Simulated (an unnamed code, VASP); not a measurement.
**Si2Ni: VASP beside the unnamed code**

Aim: how closely do two programs agree when they are given the same cell, functional and k mesh? The cell is taken from a series of runs on this material, whose earlier steps may have relaxed, scaled, displaced or heated it; both programs get it as it stands.

Main program and level: unnamed code; plane waves, with VASP 6.6.1 beside it; PBEsol.

### Step 1. The structure

The structure is orthorhombic, space group Immm (No. 71). The conventional cell has a = 3.697 Å, b = 3.799 Å, c = 5.518 Å, α = 90.00°, β = 90.00°, γ = 90.00°. Nearest to Si lie 4 Ni at 2.32 to 2.34 Å. Nearest to Ni lie 8 Si at 2.32 to 2.34 Å. Farther neighbours are not listed.

As a file:

```cif
data_structure
_symmetry_space_group_name_H-M 'Immm'
_symmetry_Int_Tables_number 71
_cell_length_a 3.6967
_cell_length_b 3.7990
_cell_length_c 5.5177
_cell_angle_alpha 90.000
_cell_angle_beta 90.000
_cell_angle_gamma 90.000
_cell_volume 77.49
loop_
_atom_site_label
_atom_site_type_symbol
_atom_site_symmetry_multiplicity
_atom_site_Wyckoff_symbol
_atom_site_fract_x
_atom_site_fract_y
_atom_site_fract_z
_atom_site_occupancy
Si1 Si 4 j 0.00000 0.50000 0.75350 1
Ni1 Ni 2 a 0.00000 0.00000 0.00000 1
```

### Step 2. VASP: zone-centre phonons, PBEsol

Second derivatives magnify differences that forces hide, and they need a tight electronic threshold.

Lines of VASP's logs that name or quote its potential files are left out.

Contents of INCAR:

```
SYSTEM = Si2Ni
PREC = Accurate
ENCUT = 600
EDIFF = 1E-08
NELM = 120
ISMEAR = 1
SIGMA = 0.2
LREAL = .FALSE.
ALGO = Normal
GGA = PS
NBANDS = 15
LASPH = .TRUE.
LORBIT = 11
LWAVE = .FALSE.
LCHARG = .FALSE.
ISIF = 2
IBRION = 8
GGA_COMPAT = .FALSE.
KPAR = 2
```

Contents of POSCAR:

```
Si2Ni
1.0
   -0.0361790657      2.6501289569      2.7588609253
    2.6501289569     -0.0361790657      2.7588609253
    2.6139498912      2.6139498912      0.0000000000
Si Ni
2 1
Direct
    0.2535018337      0.2535018337      0.2464981663
    0.7464981663      0.7464981663      0.7535018337
    0.0000000000      0.0000000000      0.0000000000
```

Contents of KPOINTS:

```
Automatic mesh
0
Gamma
16 16 16
0 0 0
```

The projector-augmented-wave data sets are Si and Ni (PBE family, release 64).

The run is started by

```console
$ mpirun -np 2 vasp_std
```

Numbers of over 12 decimals in the logs are rounded to 6 here.

What it wrote:

```text
[banner, memory and clock lines left out]
running    2 mpi-ranks, on    1 nodes
 distrk:  each k-point on    1 cores,    2 groups
 distr:  one band on    1 cores,    1 groups

 POSCAR found type information on POSCAR SiNi
 POSCAR found :  2 types and       3 ions
|                                                                             |
|               ----> ADVICE to this user running VASP <----                  |
|                                                                             |
|     You enforced a specific xc type in the INCAR file but a different       |
|     [... a line on the potential file left out ...]
|     I HOPE YOU KNOW WHAT YOU ARE DOING!                                     |
|                                                                             |

 LDA part: xc-table for (Slater+PW92), standard interpolation
 POSCAR, INCAR and KPOINTS ok, starting setup
 FFT: planning ... GRIDC
 FFT: planning ... GRID_SOFT
 FFT: planning ... GRID
 WAVECAR not read
 entering main loop
       N       E                     dE             d eps       ncg     rms          rms(c)
DAV:   1     0.720399137636E+02    0.72040E+02   -0.86870E+03 18670   0.139E+03
DAV:   2    -0.170887212712E+02   -0.89129E+02   -0.82087E+02 19981   0.243E+02
DAV:   3    -0.211933602974E+02   -0.41046E+01   -0.40106E+01 24263   0.564E+01
DAV:   4    -0.212629839216E+02   -0.69624E-01   -0.69540E-01 22111   0.685E+00
DAV:   5    -0.212647630838E+02   -0.17792E-02   -0.17789E-02 24796   0.117E+00    0.174E+01
DAV:   6    -0.261719171974E+02   -0.49072E+01   -0.47933E+01 20137   0.168E+02    0.256E+01
DAV:   7    -0.191112852946E+02    0.70606E+01   -0.14355E+01 23287   0.104E+02    0.404E+00
DAV:   8    -0.190154384870E+02    0.95847E-01   -0.20004E+00 27139   0.227E+01    0.272E+00
DAV:   9    -0.189651772011E+02    0.50261E-01   -0.27751E-01 23206   0.986E+00    0.667E-01
DAV:  10    -0.189628599075E+02    0.23173E-02   -0.98626E-03 26920   0.198E+00    0.305E-01
DAV:  11    -0.189626656275E+02    0.19428E-03   -0.99553E-04 28901   0.357E-01    0.548E-02
DAV:  12    -0.189626835528E+02   -0.17925E-04   -0.44583E-05 23073   0.814E-02    0.252E-02
DAV:  13    -0.189626787781E+02    0.47747E-05   -0.13707E-05 24722   0.931E-02    0.511E-03
DAV:  14    -0.189626788002E+02   -0.22172E-07   -0.13165E-06 21675   0.835E-03    0.221E-03
DAV:  15    -0.189626788066E+02   -0.63867E-08   -0.17323E-07 26837   0.896E-03    0.300E-04
DAV:  16    -0.189626788236E+02   -0.16950E-07   -0.16037E-08 14593   0.207E-03    0.351E-04
DAV:  17    -0.189626788321E+02   -0.85433E-08   -0.49432E-09 12157   0.148E-03
   1 F= -.18962679E+02 E0= -.18962799E+02  d E =0.361980E-03
 Linear response reoptimize wavefunctions to high precision
DAV:   1    -0.189626788373E+02   -0.52289E-08   -0.16905E-09 14472   0.387E-04
DAV:   2    -0.189626788373E+02   -0.75033E-11   -0.17766E-10 11478   0.151E-04
 Linear response DOF=           4
 Linear response progress:
  Degree of freedom:   1/  4
       N       E                     dE             d eps       ncg     rms          rms(c)
RMM:   1    -0.201545246291E-01   -0.20155E-01    0.32792E-02156653   0.122E+00
RMM:   2    -0.176852997612E-01    0.24692E-02   -0.12165E-03 91168   0.532E-01    0.953E-02
RMM:   3    -0.178415487721E-01   -0.15625E-03   -0.42755E-04103728   0.149E-01    0.517E-02
RMM:   4    -0.179925679469E-01   -0.15102E-03   -0.60631E-05 98652   0.571E-02    0.826E-03
RMM:   5    -0.179823269105E-01    0.10241E-04   -0.38688E-06107534   0.150E-02    0.471E-03
RMM:   6    -0.179711649452E-01    0.11162E-04   -0.47536E-07109001   0.512E-03    0.716E-04
RMM:   7    -0.179755908126E-01   -0.44259E-05   -0.79126E-08108839   0.171E-03    0.458E-04
RMM:   8    -0.179739646412E-01    0.16262E-05   -0.60391E-09109952   0.656E-04    0.105E-04
RMM:   9    -0.179739869819E-01   -0.22341E-07   -0.10675E-09110575   0.227E-04    0.637E-05
RMM:  10    -0.179740718551E-01   -0.84873E-07    0.54660E-10108502   0.827E-05    0.173E-05
RMM:  11    -0.179739603480E-01    0.11151E-06   -0.13526E-10109950   0.379E-05    0.522E-06
RMM:  12    -0.179739604066E-01   -0.58627E-10   -0.11936E-09113021   0.141E-05    0.189E-06
 first order change of Fermi-energy   0.63080E-06
 force on displaced ion       1 direction 1 :  -9.070  -0.455   0.000
 Linear response progress:
  Degree of freedom:   2/  4
       N       E                     dE             d eps       ncg     rms          rms(c)
RMM:   1    -0.202059158325E-01   -0.20206E-01    0.25999E-02 45677   0.123E+00
RMM:   2    -0.175544130175E-01    0.26515E-02   -0.11184E-03 27987   0.531E-01    0.896E-02
RMM:   3    -0.177213093176E-01   -0.16690E-03   -0.44070E-04 31329   0.151E-01    0.501E-02
RMM:   4    -0.178619009133E-01   -0.14059E-03   -0.63810E-05 26377   0.811E-02    0.265E-02
RMM:   5    -0.178641140687E-01   -0.22132E-05   -0.15952E-05 26752   0.530E-02    0.658E-03
RMM:   6    -0.178527923688E-01    0.11322E-04   -0.25424E-06 32634   0.121E-02    0.372E-03
RMM:   7    -0.178373592501E-01    0.15433E-04   -0.71481E-07 31907   0.596E-03    0.855E-04
RMM:   8    -0.178430879575E-01   -0.57287E-05   -0.57815E-08 30293   0.233E-03    0.318E-04
RMM:   9    -0.178432895223E-01   -0.20156E-06   -0.13236E-08 34077   0.618E-04    0.776E-05
RMM:  10    -0.178429643061E-01    0.32522E-06   -0.10842E-10 32820   0.200E-04    0.213E-05
RMM:  11    -0.178430180399E-01   -0.53734E-07    0.48908E-12 33708   0.691E-05    0.878E-06
RMM:  12    -0.178430029494E-01    0.15090E-07    0.39080E-10 33809   0.259E-05    0.362E-06
RMM:  13    -0.178430022644E-01    0.68505E-09    0.28430E-11 33801   0.118E-05    0.677E-07
 first order change of Fermi-energy  -0.46478E-01
 force on displaced ion       1 direction 3 :  -0.000  -0.000  -7.809
 Linear response progress:
  Degree of freedom:   3/  4
       N       E                     dE             d eps       ncg     rms          rms(c)
RMM:   1    -0.191817109467E+00   -0.19182E+00   -0.10961E-01 51654   0.255E+00
RMM:   2    -0.187993838515E+00    0.38233E-02   -0.24204E-03 46818   0.618E-01    0.206E-01
RMM:   3    -0.187814633348E+00    0.17921E-03   -0.32696E-04 52077   0.138E-01    0.121E-01
RMM:   4    -0.188439775370E+00   -0.62514E-03   -0.38127E-04 55195   0.137E-01    0.761E-03
RMM:   5    -0.188395730518E+00    0.44045E-04   -0.64624E-06 57051   0.254E-02    0.440E-03
RMM:   6    -0.188381307439E+00    0.14423E-04   -0.60644E-07 56804   0.682E-03    0.219E-03
RMM:   7    -0.188375447838E+00    0.58596E-05   -0.10609E-07 50012   0.403E-03    0.669E-04
RMM:   8    -0.188368822226E+00    0.66256E-05   -0.14095E-08 58850   0.110E-03    0.231E-04
RMM:   9    -0.188366760740E+00    0.20615E-05   -0.16126E-09 52521   0.462E-04    0.108E-04
RMM:  10    -0.188366452230E+00    0.30851E-06   -0.62553E-10 53517   0.261E-04    0.247E-05
RMM:  11    -0.188366347981E+00    0.10425E-06   -0.33112E-10 60736   0.814E-05    0.712E-06
RMM:  12    -0.188366357374E+00   -0.93929E-08   -0.12394E-10 60383   0.276E-05    0.538E-06
 first order change of Fermi-energy   0.17303E-03
 force on displaced ion       3 direction 1 : -10.457  -0.684   0.000
 Linear response progress:
  Degree of freedom:   4/  4
       N       E                     dE             d eps       ncg     rms          rms(c)
RMM:   1    -0.192595860132E+00   -0.19260E+00   -0.11239E-01 29301   0.256E+00
RMM:   2    -0.188211416987E+00    0.43844E-02   -0.25147E-03 26456   0.629E-01    0.206E-01
RMM:   3    -0.188023441682E+00    0.18798E-03   -0.34064E-04 29454   0.140E-01    0.121E-01
RMM:   4    -0.188615215140E+00   -0.59177E-03   -0.38149E-04 31187   0.136E-01    0.785E-03
RMM:   5    -0.188576072026E+00    0.39143E-04   -0.68345E-06 31950   0.258E-02    0.482E-03
RMM:   6    -0.188570815747E+00    0.52563E-05   -0.66655E-07 28642   0.937E-03    0.379E-03
RMM:   7    -0.188561078633E+00    0.97371E-05   -0.29645E-07 30461   0.601E-03    0.709E-04
RMM:   8    -0.188554286319E+00    0.67923E-05   -0.32418E-08 33010   0.136E-03    0.270E-04
RMM:   9    -0.188552099742E+00    0.21866E-05   -0.18556E-09 31810   0.366E-04    0.480E-05
RMM:  10    -0.188551577326E+00    0.52242E-06   -0.28052E-10 33759   0.101E-04    0.190E-05
RMM:  11    -0.188551481612E+00    0.95714E-07   -0.24017E-10 33954   0.388E-05    0.617E-06
RMM:  12    -0.188551410017E+00    0.71595E-07   -0.29639E-10 33936   0.186E-05    0.129E-06
RMM:  13    -0.188551423155E+00   -0.13138E-07   -0.30792E-10 33169   0.130E-05    0.640E-07
RMM:  14    -0.188551417650E+00    0.55052E-08   -0.53111E-10 26664   0.109E-05    0.126E-07
 first order change of Fermi-energy  -0.39573E-03
 force on displaced ion       3 direction 3 :  -0.000  -0.000 -10.912
 Linear response finished
```

Parts of OUTCAR (step 2):

```text
ion  position               nearest neighbor table
   1  0.254  0.254  0.246-   3 2.32   3 2.32   3 2.34   3 2.34   2 2.65   2 2.65   2 2.65   2 2.65
                             2 2.72   2 2.80
   2  0.746  0.746  0.754-   3 2.32   3 2.32   3 2.34   3 2.34   1 2.65   1 2.65   1 2.65   1 2.65
                             1 2.72   1 2.80
   3  0.000  0.000  0.000-   2 2.32   1 2.32   2 2.32   1 2.32   2 2.34   2 2.34   1 2.34   1 2.34

  LATTYP: Found a body centered orthorhombic cell.
 ALAT       =     3.6966833875
 B/A-ratio  =     1.0276815296
 C/A-ratio  =     1.4926141279

 Subroutine GETGRP returns: Found  8 space group operations
 (whereof  8 operations were pure point group operations)

The static configuration has the point symmetry D_2h.

 Found    621 irreducible k-points:

   k-points           NKPTS =    621   k-points in BZ     NKDIM =    621   number of bands    NBANDS=     15

   dimension x,y,z NGX =    32 NGY =   32 NGZ =   30
   dimension x,y,z NGXF=    64 NGYF=   64 NGZF=   60

   ENCUT  =  600.0 eV  44.10 Ry    6.64 a.u.   7.64  7.64  7.38*2*pi/ulx,y,z

   NELECT =      18.0000    total number of electrons

 k-points in reciprocal lattice and weights: Automatic mesh
   0.00000000  0.00000000  0.00000000       0.000
   0.06250000 -0.00000000  0.00000000       0.001
   0.12500000 -0.00000000  0.00000000       0.001
   0.18750000 -0.00000000  0.00000000       0.001
   0.25000000 -0.00000000  0.00000000       0.001
   0.31250000 -0.00000000  0.00000000       0.001
   0.37500000 -0.00000000  0.00000000       0.001
   0.43750000 -0.00000000  0.00000000       0.001
   0.50000000 -0.00000000  0.00000000       0.000
[...]
0.25000000  0.25000000  0.50000000       0.000
  -0.25000000  0.25000000  0.50000000       0.000

 average (electrostatic) potential at core
       1 -79.3675       2 -79.3675       3 -81.9266

  Total        0.6561615      0.6561615      0.0367898      0.6347397      0.0000000      0.0000000
  in kB       27.1336655     27.1336655      1.5213365     26.2478285      0.0000000      0.0000000
  external PRESSURE =      18.5962225 kB  Pullay stress =       0.0000000 kB

  energy-cutoff  :      600.00
  volume of cell :       38.74
      direct lattice vectors                 reciprocal lattice vectors
    -0.036179066  2.650128957  2.758860925    -0.186129065  0.186129065  0.181234217
     2.650128957 -0.036179066  2.758860925     0.186129065 -0.186129065  0.181234217
     2.613949891  2.613949891  0.000000000     0.191281402  0.191281402 -0.181234217

 POSITION                                       TOTAL-FORCE (eV/Angst)
 -----------------------------------------------------------------------------------
      1.30697      1.30697      1.39875         0.000000      0.000000      0.001799
      3.92092      3.92092      4.11897        -0.000000     -0.000000     -0.001799
      0.00000      0.00000      0.00000         0.000000      0.000000      0.000000
 -----------------------------------------------------------------------------------
    total drift:                                0.000000      0.000000      0.000000

 Eigenvectors and eigenvalues of the dynamical matrix
 ----------------------------------------------------

   1 f  =   10.827977 THz    68.034184 2PiTHz  361.182423 cm-1    44.780893 meV
             X         Y         Z           dx          dy          dz
      1.306975  1.306975  1.398753    -0.500000   -0.500000   -0.000000
      3.920925  3.920925  4.118969     0.500000    0.500000    0.000000
      0.000000  0.000000  0.000000     0.000000   -0.000000    0.000000

   2 f  =   10.363685 THz    65.116950 2PiTHz  345.695305 cm-1    42.860736 meV
             X         Y         Z           dx          dy          dz
      1.306975  1.306975  1.398753    -0.500000    0.500000    0.000000
      3.920925  3.920925  4.118969     0.500000   -0.500000   -0.000000
      0.000000  0.000000  0.000000    -0.000000   -0.000000   -0.000000

   3 f  =    9.742586 THz    61.214474 2PiTHz  324.977693 cm-1    40.292081 meV
             X         Y         Z           dx          dy          dz
      1.306975  1.306975  1.398753     0.357496    0.357496    0.000000
      3.920925  3.920925  4.118969     0.357496    0.357496    0.000000
      0.000000  0.000000  0.000000    -0.494361   -0.494361   -0.000000

   4 f  =    9.640930 THz    60.575750 2PiTHz  321.586812 cm-1    39.871665 meV
             X         Y         Z           dx          dy          dz
      1.306975  1.306975  1.398753    -0.000000   -0.000000    0.505539
      3.920925  3.920925  4.118969    -0.000000   -0.000000    0.505539
      0.000000  0.000000  0.000000     0.000000    0.000000   -0.699185

   5 f  =    9.402497 THz    59.077634 2PiTHz  313.633555 cm-1    38.885587 meV
             X         Y         Z           dx          dy          dz
      1.306975  1.306975  1.398753    -0.000000    0.000000    0.707107
      3.920925  3.920925  4.118969    -0.000000    0.000000   -0.707107
      0.000000  0.000000  0.000000     0.000000   -0.000000    0.000000

   6 f  =    9.123345 THz    57.323667 2PiTHz  304.322029 cm-1    37.731106 meV
             X         Y         Z           dx          dy          dz
      1.306975  1.306975  1.398753    -0.357435    0.357435   -0.000000
      3.920925  3.920925  4.118969    -0.357435    0.357435    0.000000
      0.000000  0.000000  0.000000     0.494450   -0.494450    0.000000

   7 f/i=    0.000622 THz     0.003911 2PiTHz    0.020764 cm-1     0.002574 meV
             X         Y         Z           dx          dy          dz
      1.306975  1.306975  1.398753     0.349629   -0.349629    0.000000
      3.920925  3.920925  4.118969     0.349629   -0.349629    0.000000
      0.000000  0.000000  0.000000     0.505489   -0.505489    0.000000

   8 f/i=    0.001640 THz     0.010303 2PiTHz    0.054697 cm-1     0.006782 meV
             X         Y         Z           dx          dy          dz
      1.306975  1.306975  1.398753    -0.000000    0.000000    0.494399
      3.920925  3.920925  4.118969    -0.000000    0.000000    0.494399
      0.000000  0.000000  0.000000    -0.000000    0.000000    0.714940

   9 f/i=    0.002380 THz     0.014957 2PiTHz    0.079404 cm-1     0.009845 meV
             X         Y         Z           dx          dy          dz
      1.306975  1.306975  1.398753    -0.349566   -0.349566   -0.000000
      3.920925  3.920925  4.118969    -0.349566   -0.349566   -0.000000
      0.000000  0.000000  0.000000    -0.505576   -0.505576   -0.000000

 ELASTIC MODULI CONTR FROM IONIC RELAXATION (kBar)
 Direction    XX          YY          ZZ          XY          YZ          ZX
 --------------------------------------------------------------------------------
 XX          -0.4303     -0.4303     -0.4050    -13.2426     -0.0000     -0.0000
 YY          -0.4303     -0.4303     -0.4050    -13.2426     -0.0000     -0.0000
 ZZ          -0.4050     -0.4050     -0.3811    -12.4626      0.0000      0.0000
 XY         -13.2426    -13.2426    -12.4626   -407.5066     -0.0000     -0.0000
 YZ          -0.0000     -0.0000      0.0000     -0.0000   -386.6667     -5.2056
 ZX          -0.0000     -0.0000      0.0000     -0.0000     -5.2056   -378.2425
 --------------------------------------------------------------------------------
```

This run has no spin polarisation, so a moment on Ni, if there is one, isn't seen. Energies printed during the response cycles are not total energies of the cell.

[end of part 1 of 2]

[Lines on the potential files, build, host, timing and source positions are cut from VASP's logs without a mark.]

[Logs are printed without paths, hosts, clocks, repeated set-up lines and the standing remarks that a program may print on its own settings, such as how far it seeks lower states.]

[Hosts, paths, dates, database ids (printed as entryN), source tags and the programs' standing remarks are cut or masked in the printed files.]

[VASP runs that did not converge can be left out without a line of their own.]
